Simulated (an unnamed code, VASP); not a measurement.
# GeS: VASP beside the unnamed code

Aim: how closely do two programs agree when they are given the same cell, functional and k mesh? The two relaxations start from unlike cells of this crystal (the structure described is the unnamed code's start), so only their ends are compared.

Calculated with the unnamed code; plane waves, with VASP 6.6.1 beside it; PBE.

### Step 1. Set-up

Symmetry: Pnma, No. 62, orthorhombic system. The conventional cell has a = 10.481 Å, b = 3.646 Å, c = 4.299 Å, α = 90.00°, β = 90.00°, γ = 90.00°. Nearest to Ge lie 3 S at 2.45 to 2.46 Å. Nearest to S lie 3 Ge at 2.45 to 2.46 Å. Farther neighbours and most contacts between anions are not listed.

### Step 2. VASP: relaxation of cell and atoms, PBE

The relaxed volume is the usual yardstick between codes: in a stiff, nearly cubic crystal its relative difference is about their pressure difference at one cell divided by the bulk modulus.

Lines of VASP's logs that name or quote its potential files are left out.

INCAR

```
SYSTEM = GeS
PREC = Accurate
ENCUT = 500
EDIFF = 1E-07
NELM = 120
ISMEAR = 0
SIGMA = 0.01
LREAL = .FALSE.
ALGO = Normal
GGA = PE
NBANDS = 49
LORBIT = 11
LWAVE = .FALSE.
LCHARG = .FALSE.
ISIF = 3
IBRION = 2
NSW = 80
EDIFFG = -0.005
LASPH = .TRUE.
GGA_COMPAT = .FALSE.
NELMIN = 4
EFERMI = MIDGAP
KPAR = 2
```

POSCAR

```
GeS
1.0
   10.7449845579      0.0000000000      0.0000000000
    0.0000000000      3.6684062961      0.0000000000
    0.0000000000      0.0000000000      4.4322163266
Ge S
4 4
Direct
    0.1254464280      0.2500000000      0.1338350091
    0.3745535720      0.7500000000      0.6338350091
    0.6254464280      0.2500000000      0.3661649909
    0.8745535720      0.7500000000      0.8661649909
    0.8475914414      0.2500000000      0.5021208437
    0.6524085586      0.7500000000      0.0021208437
    0.3475914414      0.2500000000      0.9978791563
    0.1524085586      0.7500000000      0.4978791563
```

KPOINTS

```
Automatic mesh
0
Gamma
4 8 6
0 0 0
```

The projector-augmented-wave data sets are Ge_d and S (PBE family, release 64).

Command:

```bash
$ mpirun -np 2 vasp_std
```

Numbers of over 12 decimals in the logs are rounded to 6 here.

The log of the run:

```text
[banner, memory and clock lines left out]
running    2 mpi-ranks, on    1 nodes
 distrk:  each k-point on    1 cores,    2 groups
 distr:  one band on    1 cores,    1 groups

 POSCAR found type information on POSCAR GeS
 POSCAR found :  2 types and       8 ions
 LDA part: xc-table for (Slater+PW92), standard interpolation
 POSCAR, INCAR and KPOINTS ok, starting setup
 FFT: planning ... GRIDC
 FFT: planning ... GRID_SOFT
 FFT: planning ... GRID
 WAVECAR not read
 entering main loop
       N       E                     dE             d eps       ncg     rms          rms(c)
DAV:   1     0.922493591340E+03    0.92249E+03   -0.35614E+04  7434   0.349E+03
DAV:   2     0.150232630427E+03   -0.77226E+03   -0.74031E+03  5880   0.960E+02
DAV:   3    -0.221617745875E+02   -0.17239E+03   -0.16400E+03  6809   0.230E+02
DAV:   4    -0.369468362560E+02   -0.14785E+02   -0.14522E+02  7139   0.737E+01
DAV:   5    -0.374638643263E+02   -0.51703E+00   -0.51549E+00  7047   0.141E+01    0.126E+01
DAV:   6    -0.366526771431E+02    0.81119E+00   -0.17821E+00  8359   0.687E+00    0.830E+00
DAV:   7    -0.366563656840E+02   -0.36885E-02   -0.65653E-01  7659   0.285E+00    0.206E+00
DAV:   8    -0.366482631596E+02    0.81025E-02   -0.72732E-02  8104   0.190E+00    0.399E-01
DAV:   9    -0.366487321615E+02   -0.46900E-03   -0.10042E-02  7129   0.653E-01    0.155E-01
DAV:  10    -0.366488574917E+02   -0.12533E-03   -0.91940E-04  7105   0.149E-01    0.719E-02
DAV:  11    -0.366489302418E+02   -0.72750E-04   -0.12155E-04  7975   0.699E-02    0.272E-02
DAV:  12    -0.366489264006E+02    0.38411E-05   -0.38725E-05  7580   0.283E-02    0.114E-02
DAV:  13    -0.366489287264E+02   -0.23257E-05   -0.10875E-05  7265   0.208E-02    0.551E-03
DAV:  14    -0.366489286279E+02    0.98473E-07   -0.13037E-06  6013   0.756E-03    0.323E-03
DAV:  15    -0.366489285089E+02    0.11902E-06   -0.27306E-07  5209   0.324E-03    0.633E-04
DAV:  16    -0.366489285142E+02   -0.53078E-08   -0.50163E-08  3958   0.136E-03
   1 F= -.36648929E+02 E0= -.36648929E+02  d E =-.366489E+02
[...]
2 F= -.36648958E+02 E0= -.36648958E+02  d E =-.293512E-04
[...]
3 F= -.36648958E+02 E0= -.36648958E+02  d E =-.291673E-04
[...]
4 F= -.36648979E+02 E0= -.36648979E+02  d E =-.213671E-04
[...]
5 F= -.36649023E+02 E0= -.36649023E+02  d E =-.650918E-04
[...]
6 F= -.36648995E+02 E0= -.36648995E+02  d E =-.376120E-04
[...]
7 F= -.36649017E+02 E0= -.36649017E+02  d E =-.596212E-04
 curvature:  -5.33 expect dE=-0.211E-03 dE for cont linesearch -0.116E-05
 trial: gam= 1.52034 g(F)=  0.160E-04 g(S)=  0.236E-04 ort =-0.274E-05 (trialstep = 0.695E+00)
 search vector abs. value=  0.111E-03
 bond charge predicted
       N       E                     dE             d eps       ncg     rms          rms(c)
DAV:   1    -0.366491482513E+02   -0.13098E-03   -0.66165E-03  8397   0.507E-01    0.750E-02
DAV:   2    -0.366490795722E+02    0.68679E-04   -0.31955E-04  7660   0.199E-01    0.393E-02
DAV:   3    -0.366490445911E+02    0.34981E-04   -0.51236E-05  7164   0.657E-02    0.180E-02
DAV:   4    -0.366490380256E+02    0.65656E-05   -0.21727E-05  7142   0.277E-02    0.512E-03
DAV:   5    -0.366490375834E+02    0.44216E-06   -0.36523E-06  6631   0.146E-02    0.304E-03
DAV:   6    -0.366490375127E+02    0.70713E-07   -0.24031E-07  4635   0.341E-03
   8 F= -.36649038E+02 E0= -.36649038E+02  d E =-.202100E-04
 trial-energy change:   -0.000020  1 .order   -0.000015   -0.000025   -0.000006
 step:   0.7791(harm=  0.9270)  dis= 0.00046  next Energy=   -36.649038 (dE=-0.206E-04)
 reached required accuracy - stopping structural energy minimisation
```

Parts of OUTCAR (step 2):

```text
ion  position               nearest neighbor table
   1  0.125  0.250  0.134-   8 2.46   8 2.46   7 2.46
   2  0.375  0.750  0.634-   7 2.46   7 2.46   8 2.46
   3  0.625  0.250  0.366-   6 2.46   6 2.46   5 2.46
   4  0.875  0.750  0.866-   5 2.46   5 2.46   6 2.46
   5  0.848  0.250  0.502-   4 2.46   4 2.46   3 2.46
   6  0.652  0.750  0.002-   3 2.46   3 2.46   4 2.46
   7  0.348  0.250  0.998-   2 2.46   2 2.46   1 2.46
   8  0.152  0.750  0.498-   1 2.46   1 2.46   2 2.46

  LATTYP: Found a simple orthorhombic cell.
 ALAT       =     3.6684062961
 B/A-ratio  =     1.2082130410
 C/A-ratio  =     2.9290606576

 Subroutine GETGRP returns: Found  8 space group operations
 (whereof  2 operations were pure point group operations)

The static configuration has the point symmetry S_2 .
 The point group associated with its full space group is D_2h.

 Found     60 irreducible k-points:

   k-points           NKPTS =     60   k-points in BZ     NKDIM =     60   number of bands    NBANDS=     49

   dimension x,y,z NGX =    80 NGY =   28 NGZ =   32
   dimension x,y,z NGXF=   160 NGYF=   56 NGZF=   64

   ENCUT  =  500.0 eV  36.75 Ry    6.06 a.u.  19.59  6.69  8.08*2*pi/ulx,y,z

   NELECT =      80.0000    total number of electrons

 k-points in reciprocal lattice and weights: Automatic mesh
   0.00000000  0.00000000  0.00000000       0.005
   0.25000000  0.00000000  0.00000000       0.010
   0.50000000  0.00000000  0.00000000       0.005
   0.00000000  0.12500000  0.00000000       0.010
   0.25000000  0.12500000  0.00000000       0.021
   0.50000000  0.12500000  0.00000000       0.010
   0.00000000  0.25000000  0.00000000       0.010
   0.25000000  0.25000000  0.00000000       0.021
   0.50000000  0.25000000  0.00000000       0.010
[...]
0.25000000  0.50000000  0.50000000       0.010
   0.50000000  0.50000000  0.50000000       0.005

 average (electrostatic) potential at core
       1 -74.7287       2 -74.7287       3 -74.7287       4 -74.7287       5 -87.1075
       6 -87.1075       7 -87.1075       8 -87.1075

 E-fermi :   4.9464

 k-point     1 :       0.0000    0.0000    0.0000
  band No.  band energies     occupation
    ...
     36       2.3409      2.00000
     37       2.7459      2.00000
     38       3.4858      2.00000
     39       3.5352      2.00000
     40       4.3286      2.00000
     41       5.5642      0.00000
     42       6.9012      0.00000
     43       7.0832      0.00000
     44       7.2821      0.00000
     45       7.4778      0.00000
    ...

 k-point     2 :       0.2500    0.0000    0.0000
  band No.  band energies     occupation
    ...
     36       2.4083      2.00000
     37       2.6946      2.00000
     38       3.0059      2.00000
     39       3.6907      2.00000
     40       4.2345      2.00000
     41       6.0846      0.00000
     42       6.8294      0.00000
     43       6.9789      0.00000
     44       7.1547      0.00000
     45       7.6706      0.00000
    ...

 k-point     3 :       0.5000    0.0000    0.0000
  band No.  band energies     occupation
    ...
     36       2.4311      2.00000
     37       2.5615      2.00000
     38       2.5615      2.00000
     39       3.9790      2.00000
     40       3.9790      2.00000
     41       6.7125      0.00000
     42       6.7125      0.00000
     43       6.9277      0.00000
     44       6.9277      0.00000
     45       8.0162      0.00000
    ...

  Total        0.0150966     -0.0150023     -0.0312277      0.0000000      0.0000000      0.0000000
  in kB        0.1380504     -0.1371882     -0.2855613      0.0000000      0.0000000      0.0000000
  external PRESSURE =      -0.0948997 kB  Pullay stress =       0.0000000 kB

  energy-cutoff  :      500.00
  volume of cell :      175.21
      direct lattice vectors                 reciprocal lattice vectors
    10.754170618  0.000000000  0.000000000     0.092987180  0.000000000  0.000000000
     0.000000000  3.665128367  0.000000000     0.000000000  0.272841740 -0.000000000
     0.000000000  0.000000000  4.445142624     0.000000000 -0.000000000  0.224964660

 POSITION                                       TOTAL-FORCE (eV/Angst)
 -----------------------------------------------------------------------------------
      1.35162      0.91628      0.59599        -0.002189      0.000000      0.002547
      4.02546      2.74885      2.81856         0.002189      0.000000      0.002547
      6.72871      0.91628      1.62658        -0.002189     -0.000000     -0.002547
      9.40255      2.74885      3.84915         0.002189     -0.000000     -0.002547
      9.11348      0.91628      2.23371         0.001452      0.000000      0.003112
      7.01778      2.74885      0.01114        -0.001452      0.000000      0.003112
      3.73639      0.91628      4.43400         0.001452     -0.000000     -0.003112
      1.64069      2.74885      2.21143        -0.001452     -0.000000     -0.003112
 -----------------------------------------------------------------------------------
    total drift:                                0.000000      0.000000      0.000000

  FREE ENERGIE OF THE ION-ELECTRON SYSTEM (eV)
  ---------------------------------------------------
  free  energy   TOTEN  =       -36.6490375127 eV

  energy  without entropy=      -36.6490375127  energy(sigma->0) =      -36.64903751

 reached required accuracy - stopping structural energy minimisation

 total charge
# of ion       s       p       d       tot
------------------------------------------
    1        1.310   0.791  10.033  12.135
    2        1.310   0.791  10.033  12.135
    3        1.310   0.791  10.033  12.135
    4        1.310   0.791  10.033  12.135
    5        1.354   2.336   0.000   3.689
    6        1.354   2.336   0.000   3.689
    7        1.354   2.336   0.000   3.689
    8        1.354   2.336   0.000   3.689
--------------------------------------------------
tot         10.655  12.508  40.133  63.296

[... 3 further parts left out ...]
```

### Step 3. The unnamed code: relaxation of cell and atoms, PBE

The unnamed code runs on its default PAW (the set named soft_2) files.

Its own start cell and the same functional, mesh and smearing now go to the unnamed code, which takes its cutoff from its data sets.

input.yaml

```yaml
crystal:
  lattice:
    - [10.481, 0.0, 0.0]
    - [0.0, 3.646, 0.0]
    - [0.0, 0.0, 4.299]
  atoms:
    - { symbol: Ge, position: [0.1211364405, 0.25, 0.1284899516] }
    - { symbol: Ge, position: [0.3788635595, 0.75, 0.6284899516] }
    - { symbol: Ge, position: [0.6211364405, 0.25, 0.3715100484] }
    - { symbol: Ge, position: [0.8788635595, 0.75, 0.8715100484] }
    - { symbol: S, position: [0.8503818986, 0.25, 0.4968224026] }
    - { symbol: S, position: [0.6496181014, 0.75, -0.0031775974] }
    - { symbol: S, position: [0.3503818986, 0.25, 1.0031775974] }
    - { symbol: S, position: [0.1496181014, 0.75, 0.5031775974] }
kpoints:
  mp_grid: { grid: [4, 8, 6] }
hamiltonian:
  xc: pbe
scf:
  occupations: { method: gaussian, width: 0.01 }
output:
  forces: true
  stress: true
  eigenvalues: true
relax:
  adjacent_minimum: "off"
  f_tol: 0.001
  max_steps: 60
  cell: { stress_tol: 0.01 }
```

Command:

```bash
$ dft run input.yaml --threads 4 --pin off --max-ram 9216MiB --backend cpu --events-out ev --progress --plain --runs-dir out
```

The log of the run:

```text
Engine: dft, aarch64-unknown-linux-gnu
Pseudopotentials: kind: paw
Pseudopotential: Ge, paw, valence charge 14, recommended cutoff 420 eV (normal), Ge.paw
Pseudopotential: S, paw, valence charge 6, recommended cutoff 420 eV (normal), S.paw
Functional definition: PBE
  parameter kappa = 0.804
  parameter beta = 0.066725
  exchange = pbe_x(kappa = kappa, mu = beta*pi^2/3)
  correlation = pbe_c(beta = beta)
Crystal: 8 atoms, lattice volume = 164.281 Å³
Basis set: ecut = 420 eV, 3225 PW (Γ), exchange–correlation on 144×50×60 points (8 copies of the dense FFT grid, shifted against one another)
Bands: 48, of which v1, the nominal top of the filled ones, is band 40 counted from 1 (39 counted from 0)
Symmetry: 8 space group operations
Space group: Pnma (ITA 62), of the structure as read, at distance tolerance 5.5e-5 Å
k-points: 60 of 192
Non-local potential: Ge, projectors of the file, l = 0: 2, l = 1: 2, l = 2: 3, l = 3: 1
Non-local potential: S, projectors of the file, l = 0: 2, l = 1: 2, l = 2: 2
PAW form: soft (Blöchl's): semilocal exchange-correlation on the pseudo side does not see the compensation charge
PAW one-centre angular grid: Ge, 590 points (default); XC on 64 Gauss nodes
PAW one-centre angular grid: S, 110 points (default); XC on 64 Gauss nodes
Initial density: superposition of atomic densities (neutral atoms: chi_scale 0, normalization atom), corrected by the library's trained network
Initial wavefunctions: pseudopotential atomic-orbital guess
Functional: x = pbe(κ = 0.804, μ = 0.219515), c = pbe(β = 0.066725)
SCF iter   1: F=—  HF=-20790.275878 eV  |F-HF|=—  |Δ(HF+E_count)|=         —  Δρ=1.84e-3  dr2=8.76e-3  ethr=1.77e-3  ⟨swp⟩=6.5  Hψ=11059  notcnv=0
preconditioner: auto → Resta (q_TF=auto, 2.420 Å⁻¹)  ε∞=3.0  [insulator: Δε(μ)=1.071 eV  Ē_g=18.191 eV  σ=0.010 eV  W_gap=1.00  n_scr=44 (ndim 8)  ℏωp=25.9 eV  f_vac=0.000  D(μ)=0.00/eV (n_scr^D=0)  ε∞_Penn≈3.0]
SCF iter   2: F=—  HF=-20790.272596 eV  |F-HF|=—  |Δ(HF+E_count)|=   3.28e-3  Δρ=7.86e-4  dr2=9.18e-4  ethr=1.09e-5  ⟨swp⟩=2.4  Hψ=4597  notcnv=0  defer=171
SCF iter   3: F=—  HF=-20790.272940 eV  |F-HF|=—  |Δ(HF+E_count)|=   3.44e-4  Δρ=2.79e-4  dr2=8.82e-5  ethr=1.15e-6  ⟨swp⟩=2.1  Hψ=4098  notcnv=0  defer=171
SCF iter   4: F=—  HF=-20790.273234 eV  |F-HF|=—  |Δ(HF+E_count)|=   2.94e-4  Δρ=7.86e-5  dr2=7.57e-6  ethr=1.10e-7  ⟨swp⟩=2.0  Hψ=5109  notcnv=0  defer=171
SCF iter   5: F=—  HF=-20790.273236 eV  |F-HF|=—  |Δ(HF+E_count)|=   2.31e-6  Δρ=2.23e-5  dr2=6.76e-7  ethr=9.46e-9  ⟨swp⟩=2.0  Hψ=5109  notcnv=0  defer=171
SCF iter   6: F=-20790.273237 eV  HF=-20790.273237 eV  |F-HF|=8.34e-8  |Δ(HF+E_count)|=   4.51e-7  Δρ=6.97e-6  dr2=5.72e-8  ethr=1.25e-10  ⟨swp⟩=8.3  Hψ=11093  notcnv=0
SCF 1 converged in 6 iterations: F = -20790.273237 eV  dr2 = 5.72e-8
  greatest PAW one-centre occupation: 0.998 electrons in one spin orbital (limit 2), on the Ge atom at site 2 (counted from 0), in its partial waves of l = 2
relax step   1: F+E_penalty+E_count = -20790.27323662 eV  Δ(F+E_penalty+E_count) = +0.000e0 eV  max|allowed force component| = 5.064e-4 eV/Å  Δτ_max = 0.0000 Å  P = +1.766 GPa  Ω = 164.281 Å³  (6 SCF iters, dr2 threshold 1.00e-7 eV, accepted)
[...]
relax step  10: F+E_penalty+E_count = -20790.32758641 eV  Δ(F+E_penalty+E_count) = +3.974e-6 eV  max|allowed force component| = 1.070e-4 eV/Å  Δτ_max = 0.0011 Å  P = +0.001 GPa  Ω = 176.184 Å³  energy of the carried Pulay correction = -1.162e-5 eV  (5 SCF iters, dr2 threshold 5.65e-10 eV, accepted)
[...]
relax step  11: F+E_penalty+E_count = -20790.32759720 eV  Δ(F+E_penalty+E_count) = -1.078e-5 eV  max|allowed force component| = 1.063e-4 eV/Å  Δτ_max = 0.0000 Å  P = +0.001 GPa  Ω = 176.184 Å³  stress off target by 2.99e-3 GPa  SCF on the basis re-selected at this cell (its energy is not comparable with the rows above)  (6 SCF iters)
basis re-selected at this cell: Δ(F+E_penalty+E_count) = -1.078e-5 eV, ΔP = -0.000 GPa vs the last step (what re-selecting the basis moved, of the pressure what is left beyond the Pulay correction that the steps carried, after the strain that the cell walked since its last selection, with what the two solves' SCF thresholds leave and, on support functions, any second-order correction that the steps lacked; it is no m [...]
SCF converged after 6 iterations
Free energy (F): -20790.327597 eV
Harris-Foulkes:  -20790.327597 eV  (|F-HF|=1.09e-11)
Internal energy: -20790.327597 eV  (E = F + TS)
E sigma→0 (E₀):  -20790.327597 eV
Fermi energy:    7.309997 eV
--- Per-component energies (eV) ---
  E_band       = -663.897074
  E_kinetic    = 861.094336
  E_local      = -10561.101693  (includes V_loc(G=0)·N_el)
  E_nonlocal   = 1771.408492
  E_hartree    = 4551.827049
  E_xc         = -687.768296
  E_vxc        = -603.245461  (∫ρ·V_xc dr)
  E_paw        = -10461.290340  (= ΣΔE_a)
  E_vpaw       = -1235.708093  (= ΣTr[D̂ρ^β])
  E_aug_tail   = 0.001250  (compensation charges beyond the density's cutoff)
  E_ewald      = -6264.498396
  E_smearing   = -0.000000  (= −TS)
  E_closure    = 0.000000  (closes the sum)
  Σ components = -20790.327597   (vs F -20790.327597, Δ=0.00e0)
--- Forces (eV/Å), atoms counted from 1 ---
  atom   1  Ge    -0.00007137    -0.00000000     0.00003304
  atom   2  Ge     0.00007137    -0.00000000     0.00003304
  atom   3  Ge    -0.00007137     0.00000000    -0.00003304
  atom   4  Ge     0.00007137     0.00000000    -0.00003304
  atom   5  S      0.00010628    -0.00000000    -0.00004518
  atom   6  S     -0.00010628    -0.00000000    -0.00004518
  atom   7  S      0.00010628     0.00000000     0.00004518
  atom   8  S     -0.00010628     0.00000000     0.00004518
  max |Σ_I F_I| component: 0.00e0 eV/Å
--- Stress (GPa, compression-positive) ---
        0.001054      -0.000000       0.000000
       -0.000000      -0.001337      -0.000000
        0.000000      -0.000000       0.002995
  P = ⅓ Tr σ = 0.0009 GPa (0.009 kbar)
--- Band table (eV; the first three rows and the last of 60) ---
  k-point 0: bands = [... 36 lower, 5.0998, 5.8395, 5.9034, 6.6892, 7.9307, 9.2370, 9.4233, 9.6284, ... 4 higher]
  k-point 1: bands = [... 36 lower, 5.1753, 5.4333, 6.2033, 6.5518, 8.0930, 9.0098, 9.4362, 9.5129, ... 4 higher]
  k-point 2: bands = [... 36 lower, 5.0614, 6.1320, 6.2177, 6.5440, 8.2858, 8.7020, 8.8040, 9.1842, ... 4 higher]
  k-point 59: bands = [... 36 lower, 5.3420, 5.3420, 5.3420, 5.3420, 9.5831, 9.5831, 9.5831, 9.5831, ... 4 higher]
--- Relaxed structure (9 steps of the walk, 9 accepted, 2 SCFs on fresh bases) ---
  F+E_penalty+E_count = -20790.32759720 eV   max|allowed force component| = 1.063e-4 eV/Å   (the final SCF, on the basis selected at the relaxed cell)
  cell:  # Å, volume = 176.1843 Å³
    - [10.783952, 0, 0]
    - [0, 3.666430, 8.525865939644442e-18]
    - [0, 1.0052851803217623e-17, 4.456006766236]
  atoms:
    - { symbol: Ge, position: [0.125977, 0.250000, 0.134931] }
    - { symbol: Ge, position: [0.374023, 0.750000, 0.634931] }
    - { symbol: Ge, position: [0.625977, 0.250000, 0.365069] }
    - { symbol: Ge, position: [0.874023, 0.750000, 0.865069] }
    - { symbol: S, position: [0.847053, 0.250000, 0.502959] }
    - { symbol: S, position: [0.652947, 0.750000, 0.00295913] }
    - { symbol: S, position: [0.347053, 0.250000, 0.997041] }
    - { symbol: S, position: [0.152947, 0.750000, 0.497041] }
```

It took 68 s on 4 threads of Arm Neoverse V2, shared host; peak memory 0.76 GiB.

### Step 4. Differences

Known differences besides the potentials themselves: the cutoff is 420 eV in the unnamed code and 500 eV in VASP; the unnamed code adds a Pulay correction to the stress that steers its cell, VASP none. Total energies have different zeros and are not compared.

Both answers:

```csv
quantity,unnamed code,VASP,difference
volume (Å³),176.18,175.21,+0.56 %
"edge a after relaxation, in the typed setting (Å)",10.784,10.754,+0.28 %
"edge b after relaxation, in the typed setting (Å)",3.666,3.665,+0.04 %
"edge c after relaxation, in the typed setting (Å)",4.456,4.445,+0.25 %
```

### Step 5. What came out

* difference in volume (relaxation of cell and atoms, PBE): 0.56 %

What this shows: The difference in volume is 0.56 % (relaxation of cell and atoms, PBE), within the 1.2 % picked in this series as the mark of a large difference, as far as the stopping tolerances let one tell. Such differences can come from data sets, numerical settings and the points named under the comparisons, not from the functional's error against experiment.

[Lines on the potential files, build, host, timing and source positions are cut from VASP's logs without a mark.]

[Logs are printed without paths, hosts, clocks, repeated set-up lines and the standing remarks that a program may print on its own settings, such as how far it seeks lower states.]

[Hosts, paths, dates, database ids (printed as entryN), source tags and the programs' standing remarks are cut or masked in the printed files.]

[VASP runs that did not converge can be left out without a line of their own.]
